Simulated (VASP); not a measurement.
# Si16C16F (a cell with a defect) in VASP: notebook, part 2 of 2

VASP 6.6.1. Earlier steps stand in the parts before.

### 3 Single point, PBE, collinear spin

Input file INCAR:

```
  PREC = Accurate
  ENCUT = 520
  EDIFF = 1E-6
  ISMEAR = 0
  SIGMA = 0.01
  LREAL = Auto
  LASPH = True
  NELM = 200
  ALGO = Normal
  ISIF = 2
  LWAVE = False
  LCHARG = True
  ISPIN = 2
  MAGMOM = 0 0.01 0.01 0.01 0 0 0.01 0.01 0 0 0 0 0 0.01 0.01 0 0.01 0.07 0.07 0.06 0.02 0.02 0.06 0.07 0.01 0.02 0.01 0.02 0.02 0.06 0.07 0.02 0.03
  LORBIT = 11
  NUPDOWN = 1.0
  GGA = PE
  LELF = True
  LVHAR = True
  NBANDS = 94
  GGA_COMPAT = False
```

Input file KPOINTS:

```
Automatic mesh
0
Gamma
  1 1 1
  0.25 0.25 0.25
```

Input file POSCAR:

```
Si16C16F
1.0
   -4.3797050000      4.3797050000     -4.3797050000
    4.3797050000      4.3797050000      4.3797050000
    4.3797050000     -4.3797050000     -4.3797050000
Si C F
16 16 1
Direct
    0.0002556325     -0.0029969870      0.7463161020
    0.0002747873      0.2473844696      0.4952197169
    0.0002841002      0.5010836564      0.2510126665
    0.0002714483      0.7545986582     -0.0020516331
    0.2514343450      0.0044713668      0.5031045515
    0.2524620146      0.2499453822      0.2519429872
    0.2537737098      0.5010870838     -0.0019830502
    0.2539976159      0.7548113940      0.7489457630
    0.5043449672      0.0051671372      0.2504006283
    0.4968782374      0.2488763394     -0.0002985071
    0.4961555027      0.5010760472      0.7462756527
    0.5036150357      0.7522306764      0.5030822090
    0.7480336336     -0.0023034615     -0.0002826813
    0.7467553688      0.2475790226      0.7444378900
    0.7465802061      0.5010958351      0.4951648997
    0.7490907747      0.7532834558      0.2519119570
    0.0002564746      0.0039637975     -0.0001731877
    0.0002599478      0.2393734756      0.7399647637
    0.0002983701      0.5010994089      0.5056982563
    0.0002843496      0.7619340132      0.2638540551
    0.2505711961      0.0013613889      0.7503168547
    0.2502178600      0.2507801756      0.4999815645
    0.2611510404      0.5010936215      0.2637155445
    0.2619746849      0.7628039705      0.0016816368
    0.4973954991     -0.0017834416      0.4969561167
    0.5000043861      0.2511149796      0.2500345632
    0.5031333691      0.5010793026     -0.0002180467
    0.5005252336      0.7513935229      0.7502838497
    0.7502946618      0.0008180627      0.2500545341
    0.7394258732      0.2402374407      0.0030302490
    0.7385191740      0.5010791701      0.7398917066
    0.7499742775      0.7510595388      0.5000050736
    0.0001213420      0.5010603055     -0.0002062755
```

Potentials or basis: VASP PAW PBE potentials, release 64 (Si, C, F).

On the command line:

```
$ cat potpaw_PBE.64/Si/POTCAR potpaw_PBE.64/C/POTCAR potpaw_PBE.64/F/POTCAR > POTCAR
$ mpirun -np 1 vasp_std > vasp.out
```

OUTCAR:

```text
PREC = Accurate
   ENCUT = 520
   EDIFF = 1E-6
   ISMEAR = 0
   LREAL = Auto
   LASPH = True
   NELM = 200
   ISIF = 2
   ISPIN = 2
   LORBIT = 11
   NUPDOWN = 1.0
   GGA = PE

 ion  position               nearest neighbor table
   1  0.000  0.997  0.746-  18 1.86  32 1.88  21 1.88  17 1.91   4 3.06   5 3.06  16 3.06  15 3.07
                             8 3.07  10 3.08  12 3.08   2 3.11  14 3.12   7 3.12  13 3.13   6 3.13
   2  0.000  0.247  0.495-  22 1.88  29 1.88  18 1.88  19 1.90   5 3.06  16 3.06   6 3.07  13 3.07
                            11 3.07   9 3.07   3 3.08   1 3.11  14 3.11   7 3.11  15 3.14   8 3.14
   3  0.000  0.501  0.251-  33 1.91  19 1.93  30 1.95  20 1.95  23 1.95  15 3.08   2 3.08   8 3.08
                             6 3.12  12 3.12  13 3.12   5 3.12  16 3.12  10 3.12   7 3.14  14 3.14
   4  0.000  0.755  0.998-  17 1.89  33 1.93  24 1.96  31 1.96  20 2.00   1 3.06  13 3.07   6 3.07
                             8 3.11  15 3.11   9 3.12  11 3.12  16 3.13   5 3.13   3 3.14   7 3.14
   5  0.251  0.004  0.503-  20 1.85  22 1.88  21 1.89  25 1.90   2 3.06   1 3.06  14 3.07   8 3.07
                            10 3.08  11 3.08   6 3.08  16 3.11   3 3.12  12 3.12   4 3.13   9 3.13
   6  0.252  0.250  0.252-  23 1.85  26 1.88  22 1.89  17 1.90  15 3.06  11 3.06   4 3.07   2 3.07
                             5 3.08  10 3.08   9 3.08  12 3.11   3 3.12  13 3.12   7 3.13   1 3.13
   7  0.254  0.501  0.998-  27 1.89  33 1.93  18 1.96  24 1.96  23 2.00  11 3.06  10 3.07  16 3.07
                             8 3.11   2 3.11   9 3.12   1 3.12  12 3.13   6 3.13   3 3.14   4 3.14
   8  0.254  0.755  0.749-  28 1.88  21 1.88  24 1.88  19 1.90  13 3.06  10 3.06  12 3.07   5 3.07
                            11 3.07   1 3.07   3 3.08   9 3.11   4 3.11   7 3.11  15 3.14   2 3.14
   9  0.504  0.005  0.250-  24 1.86  29 1.88  26 1.88  25 1.91  14 3.06  13 3.06  10 3.06  15 3.07
[... 18 lines left out ...]
  20  0.000  0.762  0.264-   5 1.85  16 1.86   3 1.95   4 2.00
  21  0.251  0.001  0.750-   8 1.88   1 1.88  10 1.88   5 1.89
  22  0.250  0.251  0.500-   2 1.88  11 1.88   5 1.88   6 1.89
[... 9 lines left out ...]
  32  0.750  0.751  0.500-  15 1.88   1 1.88  12 1.88  16 1.89
  33  0.000  0.501  1.000-   3 1.91  14 1.93   4 1.93   7 1.93

  LATTYP: Found a body centered cubic cell.
 ALAT       =     8.7594100000

  Lattice vectors:

 A1 = (  -4.3797050000,   4.3797050000,  -4.3797050000)
 A2 = (   4.3797050000,   4.3797050000,   4.3797050000)
 A3 = (   4.3797050000,  -4.3797050000,  -4.3797050000)

Analysis of symmetry for initial positions (statically):
=====================================================================
 Subroutine PRICEL returns:
 Original cell was already a primitive cell.

 Routine SETGRP: Setting up the symmetry group for a
 body centered cubic supercell.

 Subroutine GETGRP returns: Found  1 space group operations
 (whereof  1 operations were pure point group operations)
 out of a pool of 48 trial point group operations.

The static configuration has the point symmetry C_1 .

Analysis of symmetry for dynamics (positions and initial velocities):
=====================================================================
 Subroutine PRICEL returns:
 Original cell was already a primitive cell.

 Routine SETGRP: Setting up the symmetry group for a
 body centered cubic supercell.

 Subroutine GETGRP returns: Found  1 space group operations
 (whereof  1 operations were pure point group operations)
 out of a pool of 48 trial point group operations.

[... 166 lines left out ...]
   EFERMI =   0.00;   METHOD = LEGACY
   ISMEAR =     0;   SIGMA  =   0.01  broadening in eV -4-tet -1-fermi 0-gaus
   EFERMI_NEDOS =   21; number of points for ismear=-14 and -15
   IALGO  =     38    algorithm
   IMIX   =      4    mixing-type and parameters
     AMIX     =   0.40;   BMIX     =  1.00
     AMIX_MAG =   1.60;   BMIX_MAG =  1.00
  volume/ion in A,a.u.               =      10.18        68.72
  Fermi-wavevector in a.u.,A,eV,Ry     =   1.207966  2.282724 19.853361  1.459181
  Thomas-Fermi vector in A             =   2.343588
   LORBIT       =     11    0 simple, 1 ext, 2 COOP (PROOUT), +10 PAW based schemes
   GGA     = PE    functional components
   LHFCALC =     F    Hartree Fock is set to
   AEXX    =    0.0000 exact exchange contribution
   IVDW    =     0    specifies the selected vdW correction
   LEPSILON=     F    determine dielectric tensor
   LRPA    =     F    only Hartree local field effects (RPA)
 spin polarized calculation
 Gauss-broadening in eV      SIGMA  =   0.01
  energy-cutoff  :      520.00
  volume of cell :      336.04
 maximum number of plane-waves:      9024
 NGX is ok and might be reduce to    56
   NGX = 29   NGY = 29   NGZ = 29

 number of electron     134.9999990 magnetization       1.0000093

 Free energy of the ion-electron system (eV)
  ---------------------------------------------------
  ext. energy  EPLUGINS =         0.00000000
  ---------------------------------------------------
  free energy    TOTEN  =      -238.41689937 eV

  energy without entropy =     -238.41689937  energy(sigma->0) =     -238.41689937

 E-fermi :   7.8181     XC(G=0): -11.3899

 val. band max:        7.7260554689   @ k =   0.2500   0.2500   0.2500
 cond. band min:       7.8684074878   @ k =   0.2500   0.2500   0.2500
 fundamental gap:      0.1423520189
 Fermi energy:         7.8181164233

 spin component 1

 k-point     1 :       0.2500    0.2500    0.2500
  band No.  band energies     occupation
      1     -18.4500      1.00000
      2      -6.1421      1.00000
      3      -6.1166      1.00000
      4      -6.1164      1.00000
      5      -5.4764      1.00000
      6      -3.8152      1.00000
[... 71 lines left out ...]
     78      12.3026      0.00000
     79      12.3028      0.00000
 Fermi energy:         7.8181164233

 spin component 2

 k-point     1 :       0.2500    0.2500    0.2500
  band No.  band energies     occupation
      1     -18.4073      1.00000
      2      -6.0953      1.00000
      3      -6.0799      1.00000
      4      -6.0798      1.00000
      5      -5.4205      1.00000
      6      -3.7523      1.00000
[... 71 lines left out ...]
     78      12.3207      0.00000
     79      12.3208      0.00000
 [bands above 79 left out]

------------------------ aborting loop because EDIFF is reached ----------------------------------------

  FORCE on cell =-STRESS in cart. coord.  units (eV):
  Direction    XX          YY          ZZ          XY          YZ          ZX
  --------------------------------------------------------------------------------------
  -------------------------------------------------------------------------------------
  Total       13.4847981     13.4880878     13.5086564      1.6842791     -1.6747527      1.6743670
  in kB       64.2925222     64.3082067     64.4062732      8.0302685     -7.9848491      7.9830101
  external PRESSURE =      64.3356674 kB  Pullay stress =       0.0000000 kB

 VOLUME and BASIS-vectors are now :
 -----------------------------------------------------------------------------
  energy-cutoff  :      520.00
  volume of cell :      336.04
      direct lattice vectors                 reciprocal lattice vectors
    -4.379705000  4.379705000 -4.379705000     0.000000000  0.114162940 -0.114162940
     4.379705000  4.379705000  4.379705000     0.114162940  0.114162940  0.000000000
     4.379705000 -4.379705000 -4.379705000     0.114162940  0.000000000 -0.114162940

 POSITION                                       TOTAL-FORCE (eV/Angst)
 -----------------------------------------------------------------------------------
      7.63410      1.09905      1.09682         0.003773      0.002829      0.000400
      3.25118     -1.08424     -1.08665         0.004202     -0.003168     -0.001239
      3.29272      1.09648      1.09399         0.020519     -0.021086     -0.023316
      7.67445     -1.06461     -1.06699         0.015975      0.010348      0.013779
      1.12182     -1.08266     -3.28507        -0.004393     -0.003320     -0.000365
      1.09241      1.09696     -1.11446        -0.000263      0.001574      0.005221
[... 25 lines left out ...]
      2.19463      4.38421     -2.18512         0.006497      0.005276      0.006985
      6.57277     -2.18377     -2.18484        -0.000432      0.008321      0.003293
 -----------------------------------------------------------------------------------
    total drift:                                0.058259      0.054156      0.031149

  FREE ENERGIE OF THE ION-ELECTRON SYSTEM (eV)
  ---------------------------------------------------
  free  energy   TOTEN  =      -238.4168993673 eV

  energy  without entropy=     -238.4168993673  energy(sigma->0) =     -238.41689937

 total charge

# of ion       s       p       d       tot
------------------------------------------
    1        0.704   0.985   0.000   1.689
    2        0.706   0.976   0.000   1.682
    3        0.692   0.908   0.000   1.600
    4        0.694   0.905   0.000   1.600
    5        0.704   0.983   0.000   1.687
    6        0.704   0.983   0.000   1.687
[... 25 lines left out ...]
   32        0.834   1.728   0.000   2.562
   33        1.777   4.474   0.000   6.251
--------------------------------------------------
tot         26.370  47.167   0.000  73.537

 magnetization (x)

# of ion       s       p       d       tot
------------------------------------------
    1       -0.000  -0.000   0.000  -0.001
    2       -0.001   0.010   0.000   0.009
    3       -0.001   0.011   0.000   0.010
    4       -0.001   0.009   0.000   0.008
    5       -0.001   0.003   0.000   0.002
    6       -0.001   0.003   0.000   0.002
[... 25 lines left out ...]
   32        0.001   0.017   0.000   0.018
   33       -0.000   0.024   0.000   0.024
--------------------------------------------------
tot          0.010   0.596   0.000   0.605
```

It took 2.8 min on 1 thread of Intel Xeon 8481C, shared host; peak memory 0.56 GiB.

What came out:

```
Free energy                                           : -238.4169 eV
Pressure                                              : 6.4 GPa
Largest force                                         : 0.038 eV/Å
Net moment                                            : 1.00 μB per cell
Site moments                                          : Si -0.00, +0.01, +0.00 (each value once); C +0.01, +0.06, +0.05, +0.02 (each value once); F +0.02 μB
Valence electrons inside the program's atomic spheres : Si 1.69, 1.68, 1.60 (each value once); C 2.54, 2.52, 2.56 (each value once); F 6.25
```

Forces on the atoms (eV/Å):
```
Si   0.004  0.003  0.000
Si   0.004 -0.003 -0.001
Si   0.021 -0.021 -0.023
Si   0.016  0.010  0.014
Si  -0.004 -0.003  0.000
Si   0.000  0.002  0.005
Si  -0.019  0.013 -0.017
Si   0.000 -0.006 -0.001
Si  -0.003 -0.005  0.001
Si  -0.003  0.004 -0.005
Si  -0.003  0.002 -0.004
Si  -0.003 -0.006  0.003
Si   0.000  0.004 -0.001
Si  -0.016 -0.018  0.012
Si   0.000 -0.003 -0.006
Si  -0.007  0.001 -0.001
C   -0.005 -0.004 -0.005
C   -0.002  0.000  0.000
C   -0.010  0.003  0.007
C    0.010 -0.001  0.003
C    0.007  0.008  0.005
C    0.001  0.005  0.002
C   -0.002 -0.004 -0.004
C   -0.002  0.003 -0.004
C   -0.001 -0.003 -0.003
C    0.006  0.004  0.007
C    0.003 -0.006 -0.001
C    0.005  0.008  0.002
C    0.000  0.004  0.004
C   -0.002 -0.001  0.001
C   -0.001 -0.003  0.000
C    0.006  0.005  0.007
F    0.000  0.008  0.003
```

Stress tensor (GPa, compression positive):
```
 6.43  0.80  0.80
 0.80  6.43 -0.80
 0.80 -0.80  6.44
```

Caveat: the k points lie up to 1.01 Å⁻¹ apart, too coarse for converged energies, forces and pressures; the total moment is fixed, so each spin has its own Fermi level and the state may be an excited one.

### 4 Single point, PBE, collinear spin

Input file INCAR:

```
SYSTEM = Si16C16F
  ALGO = Normal
  EDIFF = 1E-6
  ENCUT = 520
  GGA = PE
  GGA_COMPAT = .FALSE.
  ISIF = 2
  ISMEAR = -1
  ISPIN = 2
  LASPH = .TRUE.
  LCHARG = .TRUE.
  LELF = .TRUE.
  LORBIT = 11
  LREAL = Auto
  LVHAR = .TRUE.
  LWAVE = .FALSE.
  MAGMOM = 0 0 0 0 0 0 0 0 0 0 0 0 0 0 0 0 0.04 0.05 0.03 0.05 0.04 0.04 0.05 0.05 0.04 0.04 0.04 0.04 0.04 0.05 0.05 0.04 0.01
  NBANDS = 94
  NELM = 200
  NUPDOWN = 1.0
  PREC = Accurate
  SIGMA = 0.01
```

Input file KPOINTS:

```
k-points
0
G
  1 1 1
  0 0 0
```

POSCAR, as its differences from that of step 3:

```diff
@@ -2,5 +2,5 @@
 1.0
-   -4.3797050000      4.3797050000     -4.3797050000
-    4.3797050000      4.3797050000      4.3797050000
-    4.3797050000     -4.3797050000     -4.3797050000
+   -4.3797049987      4.3797049987     -4.3797049987
+    4.3797049987      4.3797049987      4.3797049987
+    4.3797049987     -4.3797049987     -4.3797049987
 Si C F
```

On the command line:

```
$ cat potpaw_PBE.64/Si/POTCAR potpaw_PBE.64/C/POTCAR potpaw_PBE.64/F/POTCAR > POTCAR
$ mpirun -np 1 vasp_gam > vasp.out
```

Run time: 2.6 min. Hardware: 1 thread of Intel Xeon 8481C, shared host; peak memory 0.54 GiB.

Results (log left out):

- Free energy: -236.7671 eV
- Pressure: 7.6 GPa
- Largest force: 0.529 eV/Å
- Net moment: 1.00 μB per cell
- Site moments: Si -0.00, +0.00 (each value once); C +0.03, +0.04, +0.02 (each value once); F +0.01 μB
- Valence electrons inside the program's atomic spheres: Si 1.69, 1.60 (each value once); C 2.54, 2.53, 2.56 (each value once); F 6.27

Forces in eV/Å, atoms in the order of the input:
```
Si   0.071  0.242  0.242
Si   0.334  0.003  0.008
Si  -0.011  0.011  0.008
Si  -0.271 -0.325 -0.318
Si  -0.266 -0.035  0.277
Si   0.027  0.279  0.266
Si   0.311 -0.317  0.272
Si  -0.007 -0.336  0.010
Si  -0.242 -0.071  0.243
Si  -0.278  0.264 -0.039
Si  -0.243  0.242 -0.074
Si  -0.281 -0.033  0.264
Si   0.033  0.265  0.276
Si   0.319  0.268 -0.321
Si  -0.005  0.001 -0.336
Si  -0.267  0.276 -0.035
C    0.049 -0.137 -0.139
C   -0.143  0.011  0.007
C   -0.138  0.131  0.133
C    0.030  0.007  0.010
C    0.124 -0.098 -0.151
C    0.109 -0.149 -0.116
C   -0.003 -0.002 -0.024
C   -0.012  0.143  0.004
C    0.132 -0.058 -0.137
C    0.160 -0.113 -0.099
C    0.136 -0.140 -0.054
C    0.160 -0.099 -0.117
C    0.107 -0.112 -0.152
C   -0.011 -0.021  0.009
C   -0.011  0.008  0.142
C    0.123 -0.149 -0.099
F   -0.036  0.044  0.038
```

Stress tensor (GPa, compression positive):
```
 7.56  1.14  1.13
 1.14  7.55 -1.13
 1.13 -1.13  7.57
```

Caveat: the k points lie up to 1.01 Å⁻¹ apart, too coarse for converged energies, forces and pressures; the total moment is fixed, so each spin has its own Fermi level and the state may be an excited one.
